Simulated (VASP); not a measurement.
# WCl6 (R-3) in VASP: settings compared, part 2 of 2

VASP 6.6.1.

### Step 3. Single point, PBE+MBD

This run uses another cell than the first one, of 27.10 Å³/atom, 1.063 times its volume.

Input file INCAR:

```
SYSTEM = WCl6
PREC = Accurate
ENCUT = 520
EDIFF = 1E-6
ISMEAR = -1
SIGMA = 0.05
LREAL = .False.
LASPH = .True.
NELM = 60
ALGO = Normal
ISIF = 2
LWAVE = .False.
LCHARG = .False.
GGA = PE
IVDW = 202
```

Input file KPOINTS:

```
Automatic mesh
0
Gamma
  5 5 5
  0 0 0
```

Input file POSCAR:

```
WCl6                                    
1.0
    3.1047124694      1.7925065809      5.6803038753
   -3.1047124702      1.7925065795      5.6803038753
    0.0000000008     -3.5850131603      5.6803038753
  W               Cl            
     1     6
Direct
     0.0000000000000000    0.0000000000000000    0.0000000000000000
     0.3788352138350640    0.0818165005481188    0.7733662198389626
     0.7733662198389579    0.3788352138350666    0.0818165005481210
     0.0818165005481236    0.7733662198389599    0.3788352138350616
     0.6211647861649359    0.9181834994518816    0.2266337801610375
     0.2266337801610424    0.6211647861649335    0.9181834994518793
     0.9181834994518764    0.2266337801610401    0.6211647861649382
```

Potentials or basis: VASP PAW PBE potentials, release 64 (W_sv, Cl).

Run with:

```bash
cat potpaw_PBE.64/W_sv/POTCAR potpaw_PBE.64/Cl/POTCAR > POTCAR
mpirun -np 1 vasp_std > vasp.out
```

OUTCAR:

```text
SYSTEM = WCl6
   PREC = Accurate
   ENCUT = 520
   EDIFF = 1E-6
   ISMEAR = -1
   LREAL = .False.
   LASPH = .True.
   NELM = 60
   ISIF = 2
   GGA = PE
   IVDW = 202
  IVDW = 202

 ion  position               nearest neighbor table
   1  0.000  0.000  0.000-   4 2.30   7 2.30   5 2.30   2 2.30   6 2.30   3 2.30
   2  0.379  0.082  0.773-   1 2.30
   3  0.773  0.379  0.082-   1 2.30
   4  0.082  0.773  0.379-   1 2.30
   5  0.621  0.918  0.227-   1 2.30
   6  0.227  0.621  0.918-   1 2.30
   7  0.918  0.227  0.621-   1 2.30

  LATTYP: Found a trigonal (rhomboedric) cell.
 ALAT       =     6.7170061393
 COS(alpha) =     0.5727114285

  Lattice vectors:

 A1 = (   3.1047124694,   1.7925065809,   5.6803038753)
 A2 = (  -3.1047124702,   1.7925065795,   5.6803038753)
 A3 = (   0.0000000008,  -3.5850131603,   5.6803038753)

Analysis of symmetry for initial positions (statically):
=====================================================================
 Subroutine PRICEL returns:
 Original cell was already a primitive cell.

 Routine SETGRP: Setting up the symmetry group for a
 trigonal (rhombohedral) supercell.

 Subroutine GETGRP returns: Found  6 space group operations
 (whereof  6 operations were pure point group operations)
 out of a pool of 12 trial point group operations.

The static configuration has the point symmetry S_6 .

Analysis of symmetry for dynamics (positions and initial velocities):
=====================================================================
 Subroutine PRICEL returns:
 Original cell was already a primitive cell.

 Routine SETGRP: Setting up the symmetry group for a
 trigonal (rhombohedral) supercell.

 Subroutine GETGRP returns: Found  6 space group operations
 (whereof  6 operations were pure point group operations)
 out of a pool of 12 trial point group operations.

The dynamic configuration has the point symmetry S_6 .

 Subroutine INISYM returns: Found  6 space group operations
[... 135 lines left out ...]
   LRPA    =     F    only Hartree local field effects (RPA)
 non-spin polarized calculation
  energy-cutoff  :      520.00
  volume of cell :      189.67
 maximum number of plane-waves:      5136
 NGX is ok and might be reduce to    50
   NGX = 25   NGY = 25   NGZ = 25

 number of electron      55.9999998 magnetization

 Free energy of the ion-electron system (eV)
  ---------------------------------------------------
  ext. energy  EPLUGINS =         0.00000000
  ---------------------------------------------------
  free energy    TOTEN  =       -29.96758907 eV

  energy without entropy =      -29.96758904  energy(sigma->0) =      -29.96758905

 E-fermi :   0.7322     XC(G=0):  -8.2523

 val. band max:       -0.1608168101   @ k =  -0.4000   0.4000   0.0000
 cond. band min:       1.5393696852   @ k =   0.0000   0.0000   0.0000
 fundamental gap:      1.7001864954
 Fermi energy:         0.7321778060

 k-point     1 :       0.0000    0.0000    0.0000
  band No.  band energies     occupation
      1     -75.0669      2.00000
      2     -39.1388      2.00000
      3     -39.1388      2.00000
      4     -39.1384      2.00000
      5     -14.4882      2.00000
      6     -13.5826      2.00000
[... 817 lines left out ...]
     32       5.1378      0.00000
     33       5.1929      0.00000

------------------------ aborting loop because EDIFF is reached ----------------------------------------

  Hirshfeld charges:
            ion         q(e)
   ------------------------------
      1     W        0.60983587
      2     Cl      -0.10163931
      3     Cl      -0.10163931
      4     Cl      -0.10163931
      5     Cl      -0.10163931
      6     Cl      -0.10163931
      7     Cl      -0.10163931

  Tkatchenko/Scheffler method for vdW energy calculation

  Edisp (eV):   -1.01276

  FORCE on cell =-STRESS in cart. coord.  units (eV):
  Direction    XX          YY          ZZ          XY          YZ          ZX
  --------------------------------------------------------------------------------------
  -------------------------------------------------------------------------------------
  Total      -0.04978    -0.04978    -0.06871     0.00000    -0.00000    -0.00000
  in kB      -0.42051    -0.42051    -0.58044     0.00000    -0.00000    -0.00000
  external pressure =       -0.47 kB  Pullay stress =        0.00 kB

 VOLUME and BASIS-vectors are now :
 -----------------------------------------------------------------------------
  energy-cutoff  :      520.00
  volume of cell :      189.67
      direct lattice vectors                 reciprocal lattice vectors
     3.104712469  1.792506581  5.680303875     0.161045509  0.092979668  0.058682307
    -3.104712470  1.792506579  5.680303875    -0.161045509  0.092979668  0.058682307
     0.000000001 -3.585013160  5.680303875     0.000000000 -0.185959336  0.058682307

 POSITION                                       TOTAL-FORCE (eV/Angst)
 -----------------------------------------------------------------------------------
      0.00000      0.00000      0.00000         0.000000      0.000000      0.000000
      0.92216     -1.94681      7.00960        -0.001581      0.001020      0.005223
      1.22491      1.77202      7.00960        -0.000093     -0.001879      0.005223
     -2.14706      0.17479      7.00960         0.001674      0.000859      0.005223
     -0.92216      1.94681     10.03131         0.001581     -0.001020     -0.005223
     -1.22491     -1.77202     10.03131         0.000093      0.001879     -0.005223
      2.14706     -0.17479     10.03131        -0.001674     -0.000859     -0.005223
 -----------------------------------------------------------------------------------
    total drift:                                0.000000     -0.000000     -0.000000

  FREE ENERGIE OF THE ION-ELECTRON SYSTEM (eV)
  ---------------------------------------------------
  free  energy   TOTEN  =       -30.9803442629 eV

  energy  without entropy=      -30.9803442374  energy(sigma->0) =      -30.98034425
```

OSZICAR:

```text
N       E                     dE             d eps       ncg     rms          rms(c)
DAV:   1     0.483281504110E+03    0.48328E+03   -0.26322E+04  1662   0.154E+03
DAV:   2     0.265981534888E+01   -0.48062E+03   -0.47249E+03  2019   0.338E+02
DAV:   3    -0.344586520005E+02   -0.37118E+02   -0.36983E+02  1796   0.988E+01
DAV:   4    -0.350971600121E+02   -0.63851E+00   -0.63729E+00  1820   0.150E+01
DAV:   5    -0.351116793608E+02   -0.14519E-01   -0.14502E-01  1844   0.236E+00    0.268E+01
DAV:   6    -0.305872881405E+02    0.45244E+01   -0.14069E+01  1662   0.279E+01    0.123E+01
DAV:   7    -0.301183708831E+02    0.46892E+00   -0.30399E+00  1635   0.121E+01    0.680E+00
DAV:   8    -0.299766948127E+02    0.14168E+00   -0.42898E-01  1730   0.502E+00    0.187E+00
DAV:   9    -0.299690962544E+02    0.75986E-02   -0.58005E-02  1668   0.137E+00    0.765E-01
DAV:  10    -0.299685882487E+02    0.50801E-03   -0.40591E-03  1888   0.367E-01    0.843E-01
DAV:  11    -0.299697783716E+02   -0.11901E-02   -0.52283E-03  1525   0.427E-01    0.584E-01
DAV:  12    -0.299675812554E+02    0.21971E-02   -0.49300E-03  1520   0.552E-01    0.155E-01
DAV:  13    -0.299675960350E+02   -0.14780E-04   -0.34944E-04  1741   0.900E-02    0.108E-01
DAV:  14    -0.299675882660E+02    0.77690E-05   -0.30157E-05  1561   0.358E-02    0.459E-02
DAV:  15    -0.299675959564E+02   -0.76904E-05   -0.70406E-05  1750   0.437E-02    0.627E-02
DAV:  16    -0.299675894917E+02    0.64647E-05   -0.23121E-05  1518   0.275E-02    0.188E-02
DAV:  17    -0.299675890672E+02    0.42456E-06   -0.14805E-06   912   0.670E-03
   1 F= -.30980344E+02 E0= -.30980344E+02  d E =-.254628E-07
```

Wall time 1.7 min (1 thread of Intel Xeon 6975P-C (Granite Rapids), shared host); peak memory 0.41 GiB.

What came out:

- Free energy: -30.9803 eV
- Pressure: 0.0 GPa
- Largest force: 0.006 eV/Å
- Band gap on the k mesh: 1.70 eV, indirect (least direct gap 1.82 eV)
- Hirshfeld charges: W +0.61; Cl -0.10 e
- Dispersion energy per atom: -0.145 eV

Forces in eV/Å, atoms in the order of the input:
```
W    0.000  0.000  0.000
Cl  -0.002  0.001  0.005
Cl   0.000 -0.002  0.005
Cl   0.002  0.001  0.005
Cl   0.002 -0.001 -0.005
Cl   0.000  0.002 -0.005
Cl  -0.002 -0.001 -0.005
```

Levels at points of the mesh, in eV from the valence-band top:
| k point | band 24 | band 25 | band 26 | band 27 | band 28 | band 29 | band 30 | band 31 | band 32 | band 33 |
| --- | --- | --- | --- | --- | --- | --- | --- | --- | --- | --- |
| (0.00, 0.00, 0.00) | -0.24 | -0.24 | -0.17 | -0.17 | -0.11 | 1.70 | 2.02 | 2.02 | 5.53 | 5.53 |

Caveat: spin-orbit coupling is left out, which moves the levels of the heavy elements; an odd mesh through Γ misses points on the zone boundary, where band edges often lie.

### Step 4. Relaxation of cell and atoms, PBE+D4

Input file INCAR:

```
PREC = Accurate
ENCUT = 600
EDIFF = 1E-6
ISMEAR = -1
SIGMA = 0.05
LREAL = F
LASPH = T
NELM = 100
ALGO = Fast
ISIF = 3
LWAVE = F
LCHARG = F
GGA = PE
IVDW = 13
IBRION = 2
NSW = 60
EDIFFG = -0.02
```

Input file KPOINTS:

```
regular mesh
0
Gamma
  5 5 5
```

Input file POSCAR:

```
WCl6
1.0
    3.0440000000      1.7574542194      5.5600000000
   -3.0440000000      1.7574542194      5.5600000000
    0.0000000000     -3.5149084388      5.5600000000
W Cl
1 6
Direct
    0.0000000000      0.0000000000      0.0000000000
    0.3750000000      0.0800000000      0.7850000000
    0.7850000000      0.3750000000      0.0800000000
    0.0800000000      0.7850000000      0.3750000000
    0.6250000000      0.9200000000      0.2150000000
    0.2150000000      0.6250000000      0.9200000000
    0.9200000000      0.2150000000      0.6250000000
```

Run with:

```bash
cat potpaw_PBE.64/W_sv/POTCAR potpaw_PBE.64/Cl/POTCAR > POTCAR
mpirun -np 1 vasp_std > vasp.out
```

It took 31 min on 1 thread of AMD EPYC 9R45 (Zen 5), shared host; peak memory 0.47 GiB.

The run converged. Its results:

```
Free energy                            : -31.4480 eV
Relaxed volume                         : 25.97 Å³/atom
Relaxed cell                           : a = 6.616 Å, b = 6.616 Å, c = 6.616 Å, α = 55.18°, β = 55.18°, γ = 55.18°
Space group after relaxing (to 0.05 Å) : R-3 (No. 148)
Energy gained by relaxing              : 46.2 meV/atom
Ionic steps                            : 16
Pressure after relaxing                : 0.0 GPa
Largest force after relaxing           : 0.017 eV/Å
Band gap on the k mesh                 : 1.67 eV, indirect (least direct gap 1.73 eV)
Dispersion energy per atom             : -0.221 eV
```

Forces in eV/Å, atoms in the order of the input:
```
W    0.000  0.000  0.000
Cl  -0.006 -0.001 -0.016
Cl   0.004 -0.005 -0.016
Cl   0.002  0.006 -0.016
Cl   0.006  0.001  0.016
Cl  -0.004  0.005  0.016
Cl  -0.002 -0.006  0.016
```

The path:
```tsv
step	energy change (eV)	largest force (eV/Å)	pressure (GPa)	volume (Å³)
1	0.0000	1.5345	5.92	178.47
2	0.3569	1.7162	-6.96	203.90
3	-0.2876	0.2375	-0.48	187.79
4	-0.2880	0.2349	-0.27	187.45
5	-0.3085	0.1234	-0.17	186.91
6	-0.3138	0.0422	-0.10	186.47
7	-0.3138	0.0396	-0.09	186.45
8	-0.3150	0.0489	-0.04	186.00
9	-0.3178	0.0779	0.16	184.65
10	-0.3193	0.1467	0.61	181.95
11	-0.3194	0.1231	0.42	182.90
12	-0.3197	0.1171	0.39	182.84
13	-0.3207	0.0948	0.33	182.68
14	-0.3222	0.0571	0.20	182.36
15	-0.3231	0.0275	-0.07	181.72
16	-0.3231	0.0174	-0.03	181.82
```

Final structure:
```xyz
7
Lattice="3.0640 1.7690 5.5907 -3.0640 1.7690 5.5907 0.0000 -3.5380 5.5907" Properties=species:S:1:pos:R:3 pbc="T T T"
W     0.0000    0.0000    0.0000
Cl    0.9265   -1.9046    6.9211
Cl    1.1862    1.7547    6.9211
Cl   -2.1127    0.1499    6.9211
Cl   -0.9265    1.9046    9.8509
Cl   -1.1862   -1.7547    9.8509
Cl    2.1127   -0.1499    9.8509
```

Levels at points of the mesh, in eV from the valence-band top:
```tsv
k point	band 26	band 27	band 28	band 29	band 30	band 31
(0.00, 0.00, 0.00)	-0.13	-0.13	-0.05	1.67	2.02	2.02
```

Caveat: spin-orbit coupling is left out, which moves the levels of the heavy elements; an odd mesh through Γ misses points on the zone boundary, where band edges often lie.

### Step 5. Single point, PBE+D4

This run uses another cell than the first one, of 25.97 Å³/atom, 1.019 times its volume.

Input file INCAR:

```
  PREC = Accurate
  ENCUT = 520
  EDIFF = 1E-6
  ISMEAR = -1
  SIGMA = 0.05
  LREAL = False
  LASPH = True
  NELM = 100
  ALGO = Fast
  ISIF = 2
  LWAVE = False
  LCHARG = True
  GGA = PE
  IVDW = 13
  LELF = True
  LVHAR = True
```

KPOINTS is that of step 4.

Input file POSCAR:

```
WCl6                                    
1.0
    3.0640044013      1.7690037684      5.5906590400
   -3.0640044035      1.7690037646      5.5906590400
    0.0000000022     -3.5380075330      5.5906590400
  W               Cl            
     1     6
Direct
     0.0000000000000000    0.0000000000000000    0.0000000000000000
     0.3844036291341542    0.0820229107111414    0.7715463322225015
     0.7715463322224964    0.3844036291341569    0.0820229107111437
     0.0820229107111464    0.7715463322224986    0.3844036291341519
     0.6155963708658458    0.9179770892888584    0.2284536677774987
     0.2284536677775036    0.6155963708658432    0.9179770892888560
     0.9179770892888537    0.2284536677775013    0.6155963708658481
```

Run with:

```bash
cat potpaw_PBE.64/W_sv/POTCAR potpaw_PBE.64/Cl/POTCAR > POTCAR
mpirun -np 1 vasp_std > vasp.out
```

Wall time 5.9 min (1 thread of AMD EPYC 9R45 (Zen 5), shared host); peak memory 0.37 GiB.

It converged, with:

| Item | Value |
| --- | --- |
| Free energy | -31.4466 eV |
| Pressure | -0.1 GPa |
| Largest force | 0.018 eV/Å |
| Band gap on the k mesh | 1.67 eV, indirect (least direct gap 1.73 eV) |
| Dispersion energy per atom | -0.221 eV |

Forces in eV/Å, atoms in the order of the input:
```
W    0.000  0.000  0.000
Cl  -0.005  0.001 -0.017
Cl   0.002 -0.005 -0.017
Cl   0.004  0.004 -0.017
Cl   0.005 -0.001  0.017
Cl  -0.002  0.005  0.017
Cl  -0.004 -0.004  0.017
```

Levels at points of the mesh, in eV from the valence-band top:
| k point | band 26 | band 27 | band 28 | band 29 | band 30 | band 31 |
| --- | --- | --- | --- | --- | --- | --- |
| (0.00, 0.00, 0.00) | -0.13 | -0.13 | -0.05 | 1.67 | 2.02 | 2.02 |

Caveat: spin-orbit coupling is left out, which moves the levels of the heavy elements; an odd mesh through Γ misses points on the zone boundary, where band edges often lie.

### Step 6. Overview

| task | level | cell | cutoff (eV) | gap on the mesh (eV) | pressure (GPa) | relaxed volume (Å³/atom) | largest force (eV/Å) |
| --- | --- | --- | --- | --- | --- | --- | --- |
| relaxation of cell and atoms | PBE+MBD | relaxed | 600 | 1.70 | 0.0 | 27.10 | - |
| single point | PBE+MBD | R-3, 27.1 Å³/atom | 520 | 1.70 | 0.0 | - | 0.01 |
| relaxation of cell and atoms | PBE+D4 | relaxed | 600 | 1.67 | 0.0 | 25.97 | 0.02 |
| single point | PBE+D4 | R-3, 25.97 Å³/atom | 520 | 1.67 | -0.1 | - | 0.02 |

Alike in all rows: potentials or basis VASP PAW PBE potentials, release 64 (W_sv, Cl); no spin polarisation; k mesh 5 × 5 × 5; smearing fermi-dirac 0.05 eV.

Caveats: spin-orbit coupling is left out, which moves the levels of the heavy elements; an odd mesh through Γ misses points on the zone boundary, where band edges often lie.

Total energies depend on the potentials used, so only differences within one code and one set of settings carry meaning.
